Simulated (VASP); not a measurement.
# MnGa4: structure and properties in VASP

Wanted: the relaxed cell of MnGa4 and its properties. The steps: magnetic order: ferromagnetic, magnetic order: antiferromagnetic, q = (0, 0, 1/2), magnetic order: antiferromagnetic, q = (1/2, 1/2, 1/2), the orders side by side, first try, full relaxation (PBEsol + D3(BJ)), second relaxation, density, ELF and potential (PBEsol + D3(BJ)), bands along the symmetry lines (PBEsol + D3(BJ)), density of states (PBEsol + D3(BJ)), zone-centre phonons (PBEsol + D3(BJ)) and field gradients at the nuclei (PBEsol + D3(BJ)). The start is a computed cell from the Materials Project.

Calculated with VASP 6.6.1; PBEsol with D3(BJ), spin-polarised from a ferromagnetic start (one magnetic atom a cell); plane waves and PAW (Mn_pv, Ga_d), in the first sound run; inputs show where later runs differ.

The experiments to compare with:

“Antiferromagnetic ground state in the MnGa4 intermetallic compound” (2018, arxiv:1802.03256) reports for MnGa4, cubic PtHg4 type, by neutron powder diffraction (annealed stoichiometric polycrystalline sample, 1.5 K): moment of Mn (ordered moment per Mn) 0.8 ± 0.03 μB.

## (1) Set-up

Symmetry: Im-3m, No. 229, cubic system. The conventional cell has a = 5.544 Å, b = 5.544 Å, c = 5.544 Å, α = 90.00°, β = 90.00°, γ = 90.00°. Nearest to Mn lie 8 Ga at 2.40 Å. Ga has 2 Mn at 2.40 Å nearest. Farther neighbours are not listed.

As a file:

```xyz
5
Lattice="-2.7719 2.7719 2.7719 2.7719 -2.7719 2.7719 2.7719 2.7719 -2.7719" Properties=species:S:1:pos:R:3 pbc="T T T"
Mn    0.0000    0.0000    0.0000
Ga    1.3859    1.3859   -1.3859
Ga    1.3859   -1.3859    1.3859
Ga   -1.3859    1.3859    1.3859
Ga    1.3859    1.3859    1.3859
```

## (2) Magnetic order: ferromagnetic

The properties of a magnet depend on its order, so a few collinear patterns are compared first on the cell as listed, beginning with all moments parallel. PBEsol restores the gradient expansion of exchange and is tuned for the cells of solids. A dispersion term adds the long-range attraction that semilocal functionals lack. D3 with Becke-Johnson damping keeps a finite attraction at short range.

INCAR reads:

```
SYSTEM = MnGa4
PREC = Accurate
ENCUT = 400
EDIFF = 1E-06
NELM = 100
ISMEAR = 1
SIGMA = 0.2
LREAL = .FALSE.
ALGO = Normal
GGA = PS
IVDW = 12
NBANDS = 45
ISPIN = 2
MAGMOM = 4 0 0 0 0
LASPH = .TRUE.
LMAXMIX = 4
LORBIT = 11
LWAVE = .FALSE.
LCHARG = .FALSE.
KPAR = 8
ISIF = 2
```

POSCAR reads:

```
MnGa4
1.0
   -2.7718643900      2.7718643900      2.7718643900
    2.7718643900     -2.7718643900      2.7718643900
    2.7718643900      2.7718643900     -2.7718643900
Mn Ga
1 4
Direct
    0.0000000000      0.0000000000      0.0000000000
    0.0000000000      0.0000000000      0.5000000000
    0.0000000000      0.5000000000      0.0000000000
    0.5000000000      0.0000000000      0.0000000000
    0.5000000000      0.5000000000      0.5000000000
```

KPOINTS reads:

```
Automatic mesh
0
Gamma
6 6 6
0 0 0
```

PAW data sets: Mn_pv and Ga_d (PBE family, release 64).

Launch:

```sh
$ mpirun -np 8 vasp_std
```

The log of the run:

```text
[banner, memory and clock lines left out]
running    8 mpi-ranks, on    1 nodes
 distrk:  each k-point on    1 cores,    8 groups
 distr:  one band on    1 cores,    1 groups

 POSCAR found type information on POSCAR MnGa
 POSCAR found :  2 types and       5 ions
|                                                                             |
|           W    W    AA    RRRRR   N    N  II  N    N   GGGG   !!!           |
|           W    W   A  A   R    R  NN   N  II  NN   N  G    G  !!!           |
|           W    W  A    A  R    R  N N  N  II  N N  N  G       !!!           |
|           W WW W  AAAAAA  RRRRR   N  N N  II  N  N N  G  GGG   !            |
|           WW  WW  A    A  R   R   N   NN  II  N   NN  G    G                |
|           W    W  A    A  R    R  N    N  II  N    N   GGGG   !!!           |
|                                                                             |
|     For optimal performance we recommend to set                             |
|       NCORE = 2 up to number-of-cores-per-socket                            |
|     NCORE specifies how many cores store one orbital (NPAR=cpu/NCORE).      |
|     This setting can greatly improve the performance of VASP for DFT.       |
|     The default, NCORE=1 might be grossly inefficient on modern             |
|     multi-core architectures or massively parallel machines. Do your        |
|     Unfortunately you need to use the default for GW and RPA                |
|     calculations (for HF NCORE is supported but not extensively tested      |
|     yet).                                                                   |
|                                                                             |

|                                                                             |
|               ----> ADVICE to this user running VASP <----                  |
|                                                                             |
|     You enforced a specific xc type in the INCAR file but a different       |
|     [... a line on the potential file left out ...]
|     I HOPE YOU KNOW WHAT YOU ARE DOING!                                     |
|                                                                             |

 LDA part: xc-table for (Slater+PW92), standard interpolation
 POSCAR, INCAR and KPOINTS ok, starting setup
 FFT: planning ... GRIDC
 FFT: planning ... GRID_SOFT
 FFT: planning ... GRID
 WAVECAR not read
 entering main loop
       N       E                     dE             d eps       ncg     rms          rms(c)
DAV:   1     0.534809316553E+03    0.53481E+03   -0.26311E+04  3221   0.229E+03
DAV:   2     0.525993845904E+02   -0.48221E+03   -0.45606E+03  2920   0.554E+02
DAV:   3    -0.214873680263E+02   -0.74087E+02   -0.72136E+02  3199   0.168E+02
DAV:   4    -0.243206066168E+02   -0.28332E+01   -0.28187E+01  3487   0.372E+01
DAV:   5    -0.243860991716E+02   -0.65493E-01   -0.65473E-01  3759   0.534E+00    0.200E+01
DAV:   6    -0.282245295014E+02   -0.38384E+01   -0.11213E+01  3109   0.272E+01    0.225E+01
DAV:   7    -0.243289028105E+02    0.38956E+01   -0.86137E+00  3134   0.261E+01    0.687E+00
DAV:   8    -0.240939354729E+02    0.23497E+00   -0.10478E+00  3011   0.621E+00    0.321E+00
DAV:   9    -0.240725909562E+02    0.21345E-01   -0.10224E-01  3382   0.180E+00    0.887E-01
DAV:  10    -0.240617158365E+02    0.10875E-01   -0.34008E-02  3333   0.124E+00    0.497E-01
DAV:  11    -0.240625509915E+02   -0.83516E-03   -0.55596E-03  3135   0.586E-01    0.189E-01
DAV:  12    -0.240625444833E+02    0.65082E-05   -0.35067E-04  3649   0.112E-01    0.668E-02
DAV:  13    -0.240625557834E+02   -0.11300E-04   -0.57692E-05  3524   0.494E-02    0.157E-02
DAV:  14    -0.240625564749E+02   -0.69151E-06   -0.73732E-06  3041   0.192E-02
   1 F= -.25601865E+02 E0= -.25604618E+02  d E =0.825897E-02  mag=     0.4562
```

The job ended after 17 s (8 MPI ranks of AMD EPYC 7R43, shared host; peak memory 1.9 GiB).

Lines that name or quote the potential files are left out of all logs, and their timing lines are given in words.

From OUTCAR (step 2):

```text
ion  position               nearest neighbor table
   1  0.000  0.000  0.000-   2 2.40   3 2.40   4 2.40   5 2.40   2 2.40   3 2.40   4 2.40   5 2.40

  LATTYP: Found a body centered cubic cell.
 ALAT       =     5.5437287800

 Subroutine GETGRP returns: Found 48 space group operations
 (whereof 48 operations were pure point group operations)

The static configuration has the point symmetry O_h .

 Found     16 irreducible k-points:

   k-points           NKPTS =     16   k-points in BZ     NKDIM =     16   number of bands    NBANDS=     45

   dimension x,y,z NGX =    32 NGY =   32 NGZ =   32
   dimension x,y,z NGXF=    64 NGYF=   64 NGZF=   64

   ENCUT  =  400.0 eV  29.40 Ry    5.42 a.u.   7.83  7.83  7.83*2*pi/ulx,y,z

   NELECT =      65.0000    total number of electrons

 k-points in reciprocal lattice and weights: Automatic mesh
   0.00000000  0.00000000  0.00000000       0.005
   0.16666667  0.00000000  0.00000000       0.056
   0.33333333  0.00000000  0.00000000       0.056
   0.50000000  0.00000000  0.00000000       0.028
   0.16666667  0.16666667  0.00000000       0.111
   0.33333333  0.16666667  0.00000000       0.222
   0.33333333  0.33333333  0.00000000       0.037
   0.16666667  0.16666667  0.16666667       0.037
   0.33333333  0.16666667  0.16666667       0.056
[...]
0.50000000  0.50000000  0.33333333       0.056
   0.50000000  0.50000000  0.50000000       0.005

 average (electrostatic) potential at core
       1 -68.3206       2 -64.1263       3 -64.1263       4 -64.1263       5 -64.1263

 E-fermi :   6.1732

 spin component 1
 k-point     1 :       0.0000    0.0000    0.0000
  band No.  band energies     occupation
    ...
     31       4.7139      1.00000
     32       4.7139      1.00000
     33       5.0125      1.00000
     34       5.0125      1.00000
     35       5.0125      1.00000
     36       7.5175     -0.00000
     37       7.5175     -0.00000
     38       7.5175     -0.00000
     39       9.7425     -0.00000
     40      10.4005      0.00000
    ...

 k-point     2 :       0.1667    0.0000    0.0000
  band No.  band energies     occupation
    ...
     31       4.2297      1.00000
     32       4.4070      1.00000
     33       5.4928      1.00001
     34       5.6868      1.00156
     35       5.7457      1.00500
     36       7.7975     -0.00000
     37       8.0154     -0.00000
     38       8.1792     -0.00000
     39      10.6208      0.00000
     40      10.9402      0.00000
    ...

 k-point     3 :       0.3333    0.0000    0.0000
  band No.  band energies     occupation
    ...
     28       2.9288      1.00000
     29       3.8967      1.00000
     30       4.0962      1.00000
     31       4.1866      1.00000
     32       4.3245      1.00000
     33       6.2842      0.10127
     34       6.3925     -0.03245
     35       6.4076     -0.03500
     36       8.4098     -0.00000
     37       9.1569     -0.00000
    ...

 k-point     4 :       0.5000    0.0000    0.0000
  band No.  band energies     occupation
    ...
     28       2.6660      1.00000
     29       3.7507      1.00000
     30       4.0382      1.00000
     31       4.2372      1.00000
     32       4.3202      1.00000
     33       6.4642     -0.02961
     34       6.5597     -0.00988
     35       7.2227     -0.00000
     36       8.6545     -0.00000
     37       8.8228     -0.00000
    ...

 k-point     5 :       0.1667    0.1667    0.0000
  band No.  band energies     occupation
    ...
     29       3.8381      1.00000
     30       4.1544      1.00000
     31       4.1582      1.00000
     32       4.5237      1.00000
     33       5.8443      1.02103
     34       6.3854     -0.03036
     35       6.5086     -0.01956
     36       8.0824     -0.00000
     37       8.7317     -0.00000
     38       9.0232     -0.00000
    ...

 k-point     6 :       0.3333    0.1667    0.0000
  band No.  band energies     occupation
    ...
     28       3.3346      1.00000
     29       3.9138      1.00000
     30       4.0678      1.00000
     31       4.1656      1.00000
     32       4.4180      1.00000
     33       6.3751     -0.02610
     34       6.8234     -0.00002
     35       7.1586     -0.00000
     36       8.0329     -0.00000
     37       9.4611     -0.00000
    ...

 Edisp (eV)   -1.53931

  Total      -2.86633    -2.86633    -2.86633    -0.00000    -0.00000     0.00000
  in kB     -53.90903   -53.90903   -53.90903    -0.00000    -0.00000     0.00000
  external pressure =      -53.91 kB  Pullay stress =        0.00 kB

  energy-cutoff  :      400.00
  volume of cell :       85.19
      direct lattice vectors                 reciprocal lattice vectors
    -2.771864390  2.771864390  2.771864390     0.000000000  0.180384005  0.180384005
     2.771864390 -2.771864390  2.771864390     0.180384005  0.000000000  0.180384005
     2.771864390  2.771864390 -2.771864390     0.180384005  0.180384005  0.000000000

 POSITION                                       TOTAL-FORCE (eV/Angst)
 -----------------------------------------------------------------------------------
      0.00000      0.00000      0.00000         0.000000      0.000000      0.000000
      1.38593      1.38593     -1.38593         0.000000     -0.000000     -0.000000
      1.38593     -1.38593      1.38593         0.000000     -0.000000      0.000000
     -1.38593      1.38593      1.38593        -0.000000      0.000000     -0.000000
      1.38593      1.38593      1.38593         0.000000     -0.000000      0.000000
 -----------------------------------------------------------------------------------
    total drift:                               -0.000000     -0.000000      0.000000

  FREE ENERGIE OF THE ION-ELECTRON SYSTEM (eV)
  ---------------------------------------------------
  free  energy   TOTEN  =       -25.6018645769 eV

  energy  without entropy=      -25.6101235500  energy(sigma->0) =      -25.60461757

 total charge
# of ion       s       p       d       tot
------------------------------------------
    1        0.337   6.363   5.327  12.027
    2        0.951   0.760   9.973  11.684
    3        0.951   0.760   9.973  11.684
    4        0.951   0.760   9.973  11.684
    5        0.951   0.760   9.973  11.684
--------------------------------------------------
tot          4.141   9.403  45.219  58.763

 magnetization (x)
# of ion       s       p       d       tot
------------------------------------------
    1        0.001   0.000   0.562   0.564
    2       -0.007  -0.014  -0.002  -0.022
    3       -0.007  -0.014  -0.002  -0.022
    4       -0.007  -0.014  -0.002  -0.022
    5       -0.007  -0.014  -0.002  -0.022
--------------------------------------------------
tot         -0.025  -0.056   0.556   0.475

[... 6 further parts left out ...]
```

The k-mesh is coarse for a metal. The PAW data sets were made with PBE, which is usual practice but a small mismatch for other functionals. At this level the cell is under a tension of 5.4 GPa, so at these settings it is away from equilibrium. Dispersion corrections of this kind ignore metallic screening and tend to overbind metals.

Numbers from this step:

| Property | Result |
| --- | --- |
| SCF cycles | 14 |
| electrons | 65 |
| bands | 45 |
| irreducible k-points | 16 |
| symmetry operations | 48 |
| free energy (TOTEN) | -25.60 eV |
| energy at zero smearing | -25.60 eV |
| Fermi energy | 6.173 eV |
| pressure | -5.391 GPa |
| moment of the cell, from the last line of the log | 0.4562 μB |
| metallic | yes |

Spin moment in the PAW sphere by atom:

```tsv
atom	spin moment in the PAW sphere (μB)
Mn1	0.564
Ga2	-0.022
Ga3	-0.022
Ga4	-0.022
Ga5	-0.022
```

The run ends ferromagnetic with a largest moment of 0.56 μB, and the mesh shows no gap.

(Continued in part 2 of 7.)

[Lines on the potential files, build, host, timing and source positions are cut from VASP's logs without a mark.]

[Logs are printed without paths, hosts, clocks, repeated set-up lines and the standing remarks that a program may print on its own settings, such as how far it seeks lower states.]

[Hosts, paths, dates, database ids (printed as entryN), source tags and the programs' standing remarks are cut or masked in the printed files.]

[A measured line is paired with the nearest computed mode of its activity, which favours agreement.]

[In band tables of VASP the shares of atoms and orbitals are scaled to a sum of 1 inside the atoms' spheres.]
